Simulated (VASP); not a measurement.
# ZrHg3 (Pm-3m) in VASP: notebook, part 2 of 2

VASP 6.6.1. Earlier steps stand in the parts before.

## 4. Single point, PBEsol+D4

This run uses another cell than the first one, of 21.90 Å³/atom, 1.053 times its volume.

Contents of INCAR:

```
SYSTEM = ZrHg3
PREC = Accurate
ENCUT = 520
EDIFF = 1E-7
ISMEAR = -1
SIGMA = 0.1
LREAL = .FALSE.
LASPH = .TRUE.
NELM = 100
ALGO = Normal
ISIF = 2
LWAVE = .FALSE.
LCHARG = .FALSE.
GGA = PS
IVDW = 13
NBANDS = 32
```

Contents of KPOINTS:

```
regular mesh
0
G
  5 5 5
  0 0 0
```

Contents of POSCAR:

```
ZrHg3
1.0
    4.4414634155      0.0000000000      0.0000000000
    0.0000000000      4.4414634155      0.0000000000
    0.0000000000      0.0000000000      4.4414634155
Zr Hg
1 3
Direct
    0.0000000000      0.0000000000      0.0000000000
    0.0000000000      0.5000000000      0.5000000000
    0.5000000000      0.0000000000      0.5000000000
    0.5000000000      0.5000000000      0.0000000000
```

Potentials or basis: VASP PAW PBE potentials, release 64 (Zr_sv, Hg).

Command:

```
cat potpaw_PBE.64/Zr_sv/POTCAR potpaw_PBE.64/Hg/POTCAR > POTCAR
mpirun -np 1 vasp_std > vasp.out
```

OUTCAR:

```text
SYSTEM = ZrHg3
   PREC = Accurate
   ENCUT = 520
   EDIFF = 1E-7
   ISMEAR = -1
   LREAL = .FALSE.
   LASPH = .TRUE.
   NELM = 100
   ISIF = 2
   GGA = PS
   IVDW = 13

 ion  position               nearest neighbor table
   1  0.000  0.000  0.000-   2 3.14   3 3.14   4 3.14   2 3.14   3 3.14   2 3.14   4 3.14   2 3.14
                             3 3.14   4 3.14   3 3.14   4 3.14
   2  0.000  0.500  0.500-   1 3.14   3 3.14   4 3.14   1 3.14   4 3.14   1 3.14   3 3.14   1 3.14
                             3 3.14   4 3.14   4 3.14   3 3.14
   3  0.500  0.000  0.500-   1 3.14   2 3.14   4 3.14   1 3.14   4 3.14   2 3.14   4 3.14   4 3.14
                             1 3.14   2 3.14   1 3.14   2 3.14
   4  0.500  0.500  0.000-   1 3.14   2 3.14   3 3.14   2 3.14   3 3.14   1 3.14   3 3.14   3 3.14
                             1 3.14   2 3.14   2 3.14   1 3.14

  LATTYP: Found a simple cubic cell.
 ALAT       =     4.4414634155

  Lattice vectors:

 A1 = (   4.4414634155,   0.0000000000,   0.0000000000)
 A2 = (   0.0000000000,   4.4414634155,   0.0000000000)
 A3 = (   0.0000000000,   0.0000000000,   4.4414634155)

Analysis of symmetry for initial positions (statically):
[... 166 lines left out ...]
 cond. band min:       4.9417185309   @ k =   0.0000   0.0000   0.0000
 fundamental gap:      0.0902934336
 Fermi energy:         4.8561102870

 k-point     1 :       0.0000    0.0000    0.0000
  band No.  band energies     occupation
      1     -44.5160      2.00000
      2     -22.5377      2.00000
      3     -22.5377      2.00000
      4     -22.5377      2.00000
      5      -4.3426      2.00000
      6      -3.2960      2.00000
[... 339 lines left out ...]
     31       8.7078      0.00000
     32      10.0094      0.00000

------------------------ aborting loop because EDIFF is reached ----------------------------------------

  DFT-D4 for vdW energy calculation

  Edisp (eV):   -0.95958

  FORCE on cell =-STRESS in cart. coord.  units (eV):
  Direction    XX          YY          ZZ          XY          YZ          ZX
  --------------------------------------------------------------------------------------
  -------------------------------------------------------------------------------------
  Total      -3.27876    -3.27876    -3.27876     0.00000    -0.00000     0.00000
  in kB     -59.95725   -59.95725   -59.95725     0.00000    -0.00000     0.00000
  external pressure =      -59.96 kB  Pullay stress =        0.00 kB

 VOLUME and BASIS-vectors are now :
 -----------------------------------------------------------------------------
  energy-cutoff  :      520.00
  volume of cell :       87.61
      direct lattice vectors                 reciprocal lattice vectors
     4.441463416  0.000000000  0.000000000     0.225151016  0.000000000  0.000000000
     0.000000000  4.441463416  0.000000000     0.000000000  0.225151016  0.000000000
     0.000000000  0.000000000  4.441463416     0.000000000  0.000000000  0.225151016

 POSITION                                       TOTAL-FORCE (eV/Angst)
 -----------------------------------------------------------------------------------
      0.00000      0.00000      0.00000         0.000000      0.000000      0.000000
      0.00000      2.22073      2.22073         0.000000      0.000000      0.000000
      2.22073      0.00000      2.22073         0.000000      0.000000      0.000000
      2.22073      2.22073      0.00000         0.000000      0.000000      0.000000
 -----------------------------------------------------------------------------------
    total drift:                                0.000000      0.000000      0.000000

  FREE ENERGIE OF THE ION-ELECTRON SYSTEM (eV)
  ---------------------------------------------------
  free  energy   TOTEN  =       -12.4400840003 eV

  energy  without entropy=      -12.3095680932  energy(sigma->0) =      -12.37482605
```

OSZICAR:

```text
N       E                     dE             d eps       ncg     rms          rms(c)
DAV:   1     0.438226206536E+03    0.43823E+03   -0.24941E+04   640   0.150E+03
DAV:   2     0.448863476643E+01   -0.43374E+03   -0.41135E+03   704   0.409E+02
DAV:   3    -0.119480846431E+02   -0.16437E+02   -0.16078E+02   904   0.815E+01
DAV:   4    -0.123343852766E+02   -0.38630E+00   -0.38581E+00   832   0.813E+00
DAV:   5    -0.123371846920E+02   -0.27994E-02   -0.27992E-02   768   0.676E-01    0.116E+01
DAV:   6    -0.115880413380E+02    0.74914E+00   -0.14826E+00   704   0.934E+00    0.666E+00
DAV:   7    -0.114904908740E+02    0.97550E-01   -0.29739E-01   808   0.375E+00    0.341E+00
DAV:   8    -0.114808198721E+02    0.96710E-02   -0.30882E-02   720   0.135E+00    0.294E-01
DAV:   9    -0.114804728467E+02    0.34703E-03   -0.15174E-03   720   0.245E-01    0.143E-01
DAV:  10    -0.114805017802E+02   -0.28933E-04   -0.20416E-04   800   0.926E-02    0.348E-02
DAV:  11    -0.114805054293E+02   -0.36491E-05   -0.22320E-05   760   0.350E-02    0.141E-02
DAV:  12    -0.114805049196E+02    0.50968E-06   -0.16084E-06   712   0.895E-03    0.579E-03
DAV:  13    -0.114805051447E+02   -0.22513E-06   -0.59755E-07   744   0.459E-03    0.210E-03
DAV:  14    -0.114805052428E+02   -0.98075E-07   -0.80658E-08   448   0.190E-03
   1 F= -.12440084E+02 E0= -.12374826E+02  d E =-.130516E+00
```

Run time: 27 s. Hardware: 1 thread of AMD EPYC 7R13 (Zen 3), shared host; peak memory 0.18 GiB.

What came out:

- Free energy: -12.4401 eV
- Pressure: -6.0 GPa
- Band gap on the k mesh: none (metal or under the smearing width)
- Dispersion energy per atom: -0.240 eV

Caveat: the PAW data sets were made with another functional, which shifts forces and pressure a little; pairwise dispersion overbinds metals, which lowers pressure and volume.

## 5. Single point, PBEsol+D4

This run uses another cell than the first one, of 22.46 Å³/atom, 1.080 times its volume.

Contents of INCAR:

```
SYSTEM = ZrHg3
PREC = Accurate
ENCUT = 520
EDIFF = 1E-7
ISMEAR = -1
SIGMA = 0.1
LREAL = .False.
LASPH = .True.
NELM = 60
ALGO = Normal
ISIF = 2
LWAVE = .False.
LCHARG = .True.
GGA = PS
IVDW = 13
LELF = .True.
LVHAR = .True.
NBANDS = 32
```

Contents of KPOINTS:

```
regular mesh
0
Gamma
  5 5 5
  0 0 0
```

Contents of POSCAR:

```
ZrHg3
1.0
    4.4786322015      0.0000000000      0.0000000000
    0.0000000000      4.4786322015      0.0000000000
    0.0000000000      0.0000000000      4.4786322015
Zr Hg
1 3
Direct
    0.0000000000      0.0000000000      0.0000000000
    0.0000000000      0.5000000000      0.5000000000
    0.5000000000      0.0000000000      0.5000000000
    0.5000000000      0.5000000000      0.0000000000
```

Command:

```
cat potpaw_PBE.64/Zr_sv/POTCAR potpaw_PBE.64/Hg/POTCAR > POTCAR
mpirun -np 1 vasp_std > vasp.out
```

Run time: 29 s. Hardware: 1 thread of AMD EPYC 7R13 (Zen 3), shared host; peak memory 0.18 GiB.

The run converged. Its results:

| Property | Result |
| --- | --- |
| Free energy | -12.3463 eV |
| Pressure | -7.7 GPa |
| Band gap on the k mesh | none (metal or under the smearing width) |
| Dispersion energy per atom | -0.234 eV |

Levels at points of the mesh, in eV from the Fermi level:
| k point | band 20 | band 21 | band 22 | band 23 | band 24 | band 25 | band 26 | band 27 | band 28 | band 29 |
| --- | --- | --- | --- | --- | --- | --- | --- | --- | --- | --- |
| (0.00, 0.00, 0.00) | -5.72 | -1.09 | -1.09 | 0.11 | 0.11 | 0.11 | 1.90 | 1.90 | 1.90 | 3.65 |

Caveat: the PAW data sets were made with another functional, which shifts forces and pressure a little; pairwise dispersion overbinds metals, which lowers pressure and volume. Spin-orbit coupling is left out, which matters for the levels of Hg.

## 6. The runs side by side

```tsv
cell	gap on the mesh (eV)	pressure (GPa)
Pm-3m, 20.79 Å³/atom	none	-1.5
Pm-3m, 21.35 Å³/atom	none	-4.0
Pm-3m, 21.9 Å³/atom	none	-6.0
Pm-3m, 22.46 Å³/atom	none	-7.7
```

Alike in all rows: task single point; level PBEsol+D4; potentials or basis VASP PAW PBE potentials, release 64 (Zr_sv, Hg); no spin polarisation; k mesh 5 × 5 × 5; cutoff (eV) 520; smearing fermi-dirac 0.1 eV.

Every run on the cell as given and a fine mesh finds a metal.

Caveats: the PAW data sets were made with another functional, which shifts forces and pressure a little; pairwise dispersion overbinds metals, which lowers pressure and volume.

Total energies depend on the potentials used, so only differences within one code and one set of settings carry meaning.
